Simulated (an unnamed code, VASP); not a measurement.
# InSe: VASP beside the unnamed code, part 2 of 2

One calculation is typed for both programs; each brings its own data sets. How far apart do they land? The cell is taken from a series of runs on this material, whose earlier steps may have relaxed, scaled, displaced or heated it; both programs get it as it stands.

VASP 6.6.1 and the unnamed code.

So far: Starting point; VASP: single point, PBE, spin-orbit coupling.

## (3) the unnamed code: single point, PBE, spin-orbit coupling

Level of this step: the unnamed code beside VASP: Kohn-Sham DFT, plane waves, PBE, spin-orbit coupling (unnamed code).

The unnamed code runs on its fully relativistic PAW (standard-fr) files.

The same cell, functional, mesh and smearing now go to the unnamed code, which takes its cutoff from its data sets.

input.yaml reads:

```yaml
crystal:
  lattice:
    - [4.0332661517, 0.0, 0.0]
    - [-2.0166330758, 3.4929109476, 0.0]
    - [0.0, 0.0, 50.6]
  atoms:
    - { symbol: Se, position: [0.3333333333, 0.6666666667, 0.3646777383] }
    - { symbol: In, position: [0.6666666667, 0.3333333333, 0.3901887342] }
    - { symbol: In, position: [0.6666666667, 0.3333333333, 0.4454208876] }
    - { symbol: Se, position: [0.3333333333, 0.6666666667, 0.4708554273] }
    - { symbol: Se, position: [0.6666666667, 0.3333333333, 0.5291778991] }
    - { symbol: In, position: [0.0, 0.0, 0.5545785117] }
    - { symbol: In, position: [0.0, 0.0, 0.6098095269] }
    - { symbol: Se, position: [0.6666666667, 0.3333333333, 0.6353222617] }
  periodic: [true, true, false]
kpoints:
  mp_grid: { grid: [6, 6, 1] }
  band_path:
    path:
      - [0.0, 0.0, 0.0]
      - [0.5, 0.0, 0.0]
      - [0.3333333333, 0.3333333333, 0.0]
      - [0.0666666667, 0.0666666667, 0.0]
    npoints: 1
hamiltonian:
  xc: pbe
scf:
  occupations: { method: fermi_dirac, width: 0.02 }
  n_extra_bands: 12
magnetization:
  noncollinear: true
  spin_orbit: true
output:
  eigenvalues: true
  forces: true
  stress: true
```

Command:

```
$ dft run input.yaml --threads 3 --pin off --max-ram 92160MiB --backend cuda --events-out ev --progress --plain --runs-dir out --devices 1 --max-vram 13GiB
```

Numbers of over 12 decimals in the logs are rounded to 6 here.

Log:

```text
scf.n_extra_bands = 12 over 116 filled bands (N_el = 116.0): the run solves 128 bands
GPUs: using 1 of 1 available (devices: 1).
Engine: dft, x86_64-unknown-linux-gnu
Pseudopotentials: kind: paw_fr
Pseudopotential: Se, paw_fr, valence charge 16, recommended cutoff 420 eV (normal), Se.paw#standard-fr
Pseudopotential: In, paw_fr, valence charge 13, recommended cutoff 420 eV (normal), In.paw#standard-fr
Functional definition: PBE
  parameter kappa = 0.804
  parameter beta = 0.066725
  exchange = pbe_x(kappa = kappa, mu = beta*pi^2/3)
  correlation = pbe_c(beta = beta)
non-collinear run that drives no moment, with spin-orbit: no starting moment large enough to seed its density (crystal.atoms[].spin), no starting occupations that ask for one, no magnetisation constraint and no magnetic field, so the semilocal B_xc is pinned to zero
device memory: the entry about to start is reckoned to put 9.7 GiB on a device that reports 49.3 GiB free (of which the cap on the GPU budget leaves the run 13.0 GiB)
GPU FFT provider: cuFFT
GPU libraries: cuBLAS 13.8.2, cuFFT 12.4.0, cuSOLVER 12.3.4
Crystal: 8 atoms, lattice volume = 712.845 Å³
Basis set: ecut = 420 eV, 13993 PW (Γ), exchange–correlation on 54×54×720 points (8 copies of the dense FFT grid, shifted against one another)
Bands: 128, of which v1, the nominal top of the filled ones, is band 116 counted from 1 (115 counted from 0)
Symmetry: 6 space group operations + 6 with time reversal
Magnetic group: BNS 156.50 (UNI 1280), of the structure as read, at distance tolerance 8.9e-5 Å
k-points: 7 of 36 (time reversal used)
Projection manifold: j_resolved (fully-relativistic pseudo-atomic orbitals)
Non-local potential: Se, projectors of the file, l = 0: 2, l = 1: 4, l = 2: 6, l = 3: 2
Non-local potential: In, projectors of the file, l = 0: 2, l = 1: 4, l = 2: 4, l = 3: 4
PAW form: soft (Blöchl's): semilocal exchange-correlation on the pseudo side does not see the compensation charge
PAW one-centre angular grid: Se, 590 points (default); XC on 96 Gauss nodes
PAW one-centre angular grid: In, 590 points (default); XC on 64 Gauss nodes
Initial density: superposition of atomic densities (neutral atoms: chi_scale 0, normalization atom)
Initial wavefunctions: pseudopotential atomic-orbital guess
GPU buffer pool allocated for 262440 grid points (all kernels)
GPU transforms: local potential and band sums: pruned to the plane-wave sphere, on 27×27×360
Functional: x = pbe(κ = 0.804, μ = 0.219515), c = pbe(β = 0.066725)
SCF iter   1: F=—  HF=-44281.069643 eV  |F-HF|=—  |Δ(HF+E_count)|=         —  Δρ=1.71e-2  dr2=4.00e0  dr2_m=0.00e0 (ungated)  ethr=3.10e-3  |M|=0.00e0 ∫|m|=0.00e0 μB  |m|>n=0.0e0 m-floor=0.0e0 τ_xc=0.0e0  β_m=0.30  ⟨swp⟩=10.7  Hψ=5697  notcnv=0
preconditioner: auto → Resta (q_TF=auto, 2.016 Å⁻¹)  ε∞=2.0  [insulator: Δε(μ)=1.204 eV  Ē_g=12.397 eV  σ=0.020 eV  W_gap=1.00  n_scr=122 (ndim 8)  ℏωp=12.1 eV  f_vac=0.660  D(μ)=0.00/eV (n_scr^D=0)  ε∞_Penn≈2.0  vacuum switching on, ρ_ref=1.1e-2 e/Å³]
spin=Noncollinear: Resta preconditioning applied to the charge; magnetization (m_x, m_y, m_z) channels mix plain (no charge-response kernel on spin).
SCF iter   2: F=—  HF=-44280.256791 eV  |F-HF|=—  |Δ(HF+E_count)|=   8.13e-1  Δρ=1.04e-2  dr2=8.90e-1  dr2_m=0.00e0 (ungated)  ethr=3.10e-3  |M|=0.00e0 ∫|m|=0.00e0 μB  |m|>n=0.0e0 m-floor=0.0e0 τ_xc=0.0e0  β_m=0.41  ⟨swp⟩=2.3  Hψ=1207  notcnv=0  defer=32
SCF iter   3: F=—  HF=-44280.147287 eV  |F-HF|=—  |Δ(HF+E_count)|=   1.10e-1  Δρ=5.44e-3  dr2=1.49e-1  dr2_m=0.00e0 (ungated)  ethr=7.67e-4  |M|=0.00e0 ∫|m|=0.00e0 μB  |m|>n=0.0e0 m-floor=0.0e0 τ_xc=0.0e0  β_m=0.52  ⟨swp⟩=3.1  Hψ=1544  notcnv=0  defer=32
SCF iter   4: F=—  HF=-44280.150389 eV  |F-HF|=—  |Δ(HF+E_count)|=   3.10e-3  Δρ=1.61e-3  dr2=5.77e-2  dr2_m=0.00e0 (ungated)  ethr=1.28e-4  |M|=0.00e0 ∫|m|=0.00e0 μB  |m|>n=0.0e0 m-floor=0.0e0 τ_xc=0.0e0  β_m=0.53  ⟨swp⟩=3.6  Hψ=1762  notcnv=0  defer=32
SCF iter   5: F=—  HF=-44280.155809 eV  |F-HF|=—  |Δ(HF+E_count)|=   5.42e-3  Δρ=9.74e-4  dr2=8.16e-2  dr2_m=0.00e0 (ungated)  ethr=4.97e-5  |M|=0.00e0 ∫|m|=0.00e0 μB  |m|>n=0.0e0 m-floor=0.0e0 τ_xc=0.0e0  β_m=0.40  ⟨swp⟩=4.0  Hψ=1334  notcnv=0  defer=28
SCF iter   6: F=—  HF=-44280.148735 eV  |F-HF|=—  |Δ(HF+E_count)|=   7.07e-3  Δρ=3.90e-4  dr2=7.71e-3  dr2_m=0.00e0 (ungated)  ethr=4.97e-5  |M|=0.00e0 ∫|m|=0.00e0 μB  |m|>n=0.0e0 m-floor=0.0e0 τ_xc=0.0e0  β_m=0.62  ⟨swp⟩=2.6  Hψ=1189  notcnv=0  defer=28
SCF iter   7: F=—  HF=-44280.149165 eV  |F-HF|=—  |Δ(HF+E_count)|=   4.29e-4  Δρ=2.06e-4  dr2=5.00e-3  dr2_m=0.00e0 (ungated)  ethr=6.64e-6  |M|=0.00e0 ∫|m|=0.00e0 μB  |m|>n=0.0e0 m-floor=0.0e0 τ_xc=0.0e0  β_m=0.43  ⟨swp⟩=2.7  Hψ=1426  notcnv=0  defer=28
SCF iter   8: F=—  HF=-44280.148938 eV  |F-HF|=—  |Δ(HF+E_count)|=   2.27e-4  Δρ=6.63e-5  dr2=6.28e-5  dr2_m=0.00e0 (ungated)  ethr=4.31e-6  |M|=0.00e0 ∫|m|=0.00e0 μB  |m|>n=0.0e0 m-floor=0.0e0 τ_xc=0.0e0  β_m=0.55  ⟨swp⟩=1.9  Hψ=989  notcnv=0  defer=28
[...]
SCF iter  11: F=—  HF=-44280.148875 eV  |F-HF|=—  |Δ(HF+E_count)|=   1.96e-6  Δρ=1.12e-5  dr2=2.00e-6  dr2_m=0.00e0 (ungated)  ethr=1.04e-8  |M|=0.00e0 ∫|m|=0.00e0 μB  |m|>n=0.0e0 m-floor=0.0e0 τ_xc=0.0e0  β_m=0.61  ⟨swp⟩=2.7  Hψ=1437  notcnv=0  defer=28
SCF iter  12: F=—  HF=-44280.148875 eV  |F-HF|=—  |Δ(HF+E_count)|=   3.84e-7  Δρ=4.35e-6  dr2=2.92e-7  dr2_m=0.00e0 (ungated)  ethr=1.72e-9  |M|=0.00e0 ∫|m|=0.00e0 μB  |m|>n=0.0e0 m-floor=0.0e0 τ_xc=0.0e0  β_m=0.60  ⟨swp⟩=2.9  Hψ=1720  notcnv=0  defer=28
SCF iter  13: F=-44280.148875 eV  HF=-44280.148875 eV  |F-HF|=1.40e-8  |Δ(HF+E_count)|=   4.03e-8  Δρ=1.26e-6  dr2=2.87e-8  dr2_m=0.00e0 (ungated)  ethr=8.62e-11  |M|=0.00e0 ∫|m|=0.00e0 μB  |m|>n=0.0e0 m-floor=0.0e0 τ_xc=0.0e0  ⟨swp⟩=16.7  Hψ=4827  notcnv=0
SCF 1 converged in 13 iterations: F = -44280.148875 eV  dr2 = 2.87e-8
  greatest PAW one-centre occupation: 0.999 electrons in one spin orbital (limit 2), on the Se atom at site 4 (counted from 0), in its partial waves of l = 2
concurrent solve slots: 2 of 3 are kept, ahead of what memory takes: no pass of the eigensolver takes more rounds on 2
device memory: the entry about to start is reckoned to put 4.3 GiB on a device that reports 49.2 GiB free (of which the cap on the GPU budget leaves the run 13.0 GiB)
NSCF: frozen V_eff on 4 k-points
SCF converged after 13 iterations
Magnetization: |M| = 0.0000 μB,  M = (+0.0000, +0.0000, +0.0000) μB
Absolute magnetization: 0.0000 μB (∫|m|)
  site 0: m = (+0.0000, +0.0000, +0.0000) μB, |m| = 0.0000 μB  (R = 1.10 Å)
  site 1: m = (+0.0000, +0.0000, +0.0000) μB, |m| = 0.0000 μB  (R = 1.10 Å)
  site 2: m = (+0.0000, +0.0000, +0.0000) μB, |m| = 0.0000 μB  (R = 1.10 Å)
  site 3: m = (+0.0000, +0.0000, +0.0000) μB, |m| = 0.0000 μB  (R = 1.10 Å)
  site 4: m = (+0.0000, +0.0000, +0.0000) μB, |m| = 0.0000 μB  (R = 1.10 Å)
  site 5: m = (+0.0000, +0.0000, +0.0000) μB, |m| = 0.0000 μB  (R = 1.10 Å)
  site 6: m = (+0.0000, +0.0000, +0.0000) μB, |m| = 0.0000 μB  (R = 1.10 Å)
  site 7: m = (+0.0000, +0.0000, +0.0000) μB, |m| = 0.0000 μB  (R = 1.10 Å)
Free energy (F): -44280.148875 eV
Harris-Foulkes:  -44280.148875 eV  (|F-HF|=1.40e-8)
Internal energy: -44280.148875 eV  (E = F + TS)
E sigma→0 (E₀):  -44280.148875 eV
Fermi energy:    -5.101458 eV
--- Per-component energies (eV) ---
  E_band       = -3270.492522
  E_kinetic    = 1444.735467
  E_local      = -637635.915551  (includes V_loc(G=0)·N_el)
  E_nonlocal   = -912.942792
  E_hartree    = 317480.909458
  E_xc         = -1277.179332
  E_vxc        = -788.343275  (∫ρ·V_xc dr)
  E_paw        = -24275.680213  (= ΣΔE_a)
  E_vpaw       = -339.812390  (= ΣTr[D̂ρ^β])
  E_aug_tail   = -0.002303  (compensation charges beyond the density's cutoff)
  E_ewald      = 300895.926391
  E_smearing   = -0.000000  (= −TS)
  E_closure    = 0.000000  (closes the sum)
  Σ components = -44280.148875   (vs F -44280.148875, Δ=0.00e0)
--- Forces (eV/Å), atoms counted from 1 ---
  atom   1  Se     0.00000000    -0.00000000    -0.07298912
  atom   2  In    -0.00000000     0.00000000    -0.06060924
  atom   3  In    -0.00000000     0.00000000    -0.00934529
  atom   4  Se     0.00000000    -0.00000000    -0.02701376
  atom   5  Se     0.00000000    -0.00000000     0.02342673
  atom   6  In    -0.00000000     0.00000000     0.01295822
  atom   7  In    -0.00000000    -0.00000000     0.06051372
  atom   8  Se     0.00000000     0.00000000     0.07303553
  max |Σ_I F_I| component: 2.32e-5 eV/Å
--- 2D stress c σ (N/m, compression-positive) ---
        2.490509      -0.000000       0.000000
       -0.000000       2.490509       0.000000
        0.000000       0.000000       0.000000
  P = ½ c Tr σ = 2.4905 N/m
--- Band table (eV; the first three rows and the last of 7) ---
  k-point 0: bands = [... 112 lower, -6.2098, -6.2098, -5.6487, -5.6487, -4.5855, -4.5855, -3.8749, -3.8749, ... 8 higher]
  k-point 1: bands = [... 112 lower, -6.1151, -6.1133, -5.6609, -5.6555, -3.5544, -3.5540, -3.3156, -3.3110, ... 8 higher]
  k-point 2: bands = [... 112 lower, -6.4046, -6.3979, -6.2483, -6.2427, -3.6597, -3.6446, -3.5199, -3.5074, ... 8 higher]
  k-point 6: bands = [... 112 lower, -7.1150, -7.0185, -6.9340, -6.8708, -3.5035, -3.4669, -3.4066, -3.3884, ... 8 higher]
```

The job ended after 8.9 s (1 × NVIDIA H100 80GB HBM3 (shared by up to 6 runs) with 3 threads of AMD EPYC 7R13 (Zen 3), shared host; peak memory 1.4 GiB).

## (4) Differences

Known differences besides the potentials themselves: spin-orbit coupling enters by fully relativistic files in the unnamed code and inside the spheres in VASP; the unnamed code cuts the interaction across the vacuum, VASP repeats the sheet with a dipole correction (LDIPOL); the data sets hold 116 valence electrons in the unnamed code (on its fully relativistic PAW (standard-fr) files) and 76 in VASP; the cutoff is 420 eV in the unnamed code and 400 eV in VASP. Total energies have different zeros and are not compared.

The two programs side by side:

| quantity | unnamed code | VASP | difference |
| --- | --- | --- | --- |
| gap on the k mesh (eV) | 1.063 | 1.052 | +0.011 |

Forces (eV/Å; atoms numbered as in POSCAR):

| atom | unnamed code x, y, z | VASP x, y, z |
| --- | --- | --- |
| Se1 | 0.000, 0.000, -0.073 | 0.000, 0.000, -0.091 |
| Se2 | 0.000, 0.000, -0.027 | 0.000, 0.000, -0.009 |
| Se3 | 0.000, 0.000, 0.023 | 0.000, 0.000, 0.005 |
| Se4 | 0.000, 0.000, 0.073 | 0.000, 0.000, 0.091 |
| In5 | 0.000, 0.000, -0.061 | 0.000, 0.000, -0.049 |
| In6 | 0.000, 0.000, -0.009 | 0.000, 0.000, -0.025 |
| In7 | 0.000, 0.000, 0.013 | 0.000, 0.000, 0.028 |
| In8 | 0.000, 0.000, 0.061 | 0.000, 0.000, 0.049 |

The forces differ by 9.2 meV/Å r.m.s., which is 29.8 % of the r.m.s. force of 0.031 eV/Å (both taken over all components). A gap on the mesh is an upper bound, since the band edges may lie between its points. Where the cell holds vacuum, a pressure given here is an average over it and none of the material.

## (5) Summary of results

* r.m.s. force difference (single point, PBE, spin-orbit coupling): 9.2 meV/Å

The r.m.s. force difference is 9.2 meV/Å (single point, PBE, spin-orbit coupling), within the 12 meV/Å picked in this series as the mark of a large difference. The data sets hold unlike numbers of valence electrons (116 in the unnamed code and 76 in VASP), so part of the differences may come from the potentials. How closely two codes agree says nothing of how well the functional describes the real material.

[Lines on the potential files, build, host, timing and source positions are cut from VASP's logs without a mark.]

[Logs are printed without paths, hosts, clocks, repeated set-up lines and the standing remarks that a program may print on its own settings, such as how far it seeks lower states.]

[Hosts, paths, dates, database ids (printed as entryN), source tags and the programs' standing remarks are cut or masked in the printed files.]

[VASP runs that did not converge can be left out without a line of their own.]
